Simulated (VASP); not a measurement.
A run of VASP 6.6.1:

The input INCAR:

```
ALGO = Normal
EDIFF = 1E-6
ENCUT = 520
GGA = PE
ISIF = 2
ISMEAR = 0
LASPH = True
LCHARG = False
LREAL = False
LWAVE = False
NBANDS = 17
NELM = 80
PREC = Accurate
SIGMA = 0.1
```

The input KPOINTS:

```
k-points
0
Gamma
  6 6 6
```

The input POSCAR:

```
LiCNO
1.0
    1.6439881806      0.9491570186      4.7620539288
   -1.6439881806      0.9491570186      4.7620539288
    0.0000000000     -1.8983140372      4.7620539288
Li C N O
1 1 1 1
Direct
    0.0052590000      0.0052590000      0.0052590000
    0.4974620000      0.4974620000      0.4974620000
    0.4139600000      0.4139600000      0.4139600000
    0.5833190000      0.5833190000      0.5833190000
```

Potentials or basis: VASP PAW PBE potentials, release 64 (Li_sv, C, N, O).

The run is started by

```bash
$ cat potpaw_PBE.64/Li_sv/POTCAR potpaw_PBE.64/C/POTCAR potpaw_PBE.64/N/POTCAR potpaw_PBE.64/O/POTCAR > POTCAR
$ mpirun -np 1 vasp_std > vasp.out
```

Hardware: 1 thread of AMD EPYC 9R45 96-Core Processor (Zen 5) (shared host).

Task: Estimate the wall time of this run.

Result: It took 33 s on 1 thread of AMD EPYC 9R45 96-Core Processor (Zen 5), on a shared host, peak memory 0.2 GiB. Counts: scf iterations 15, k points 32.
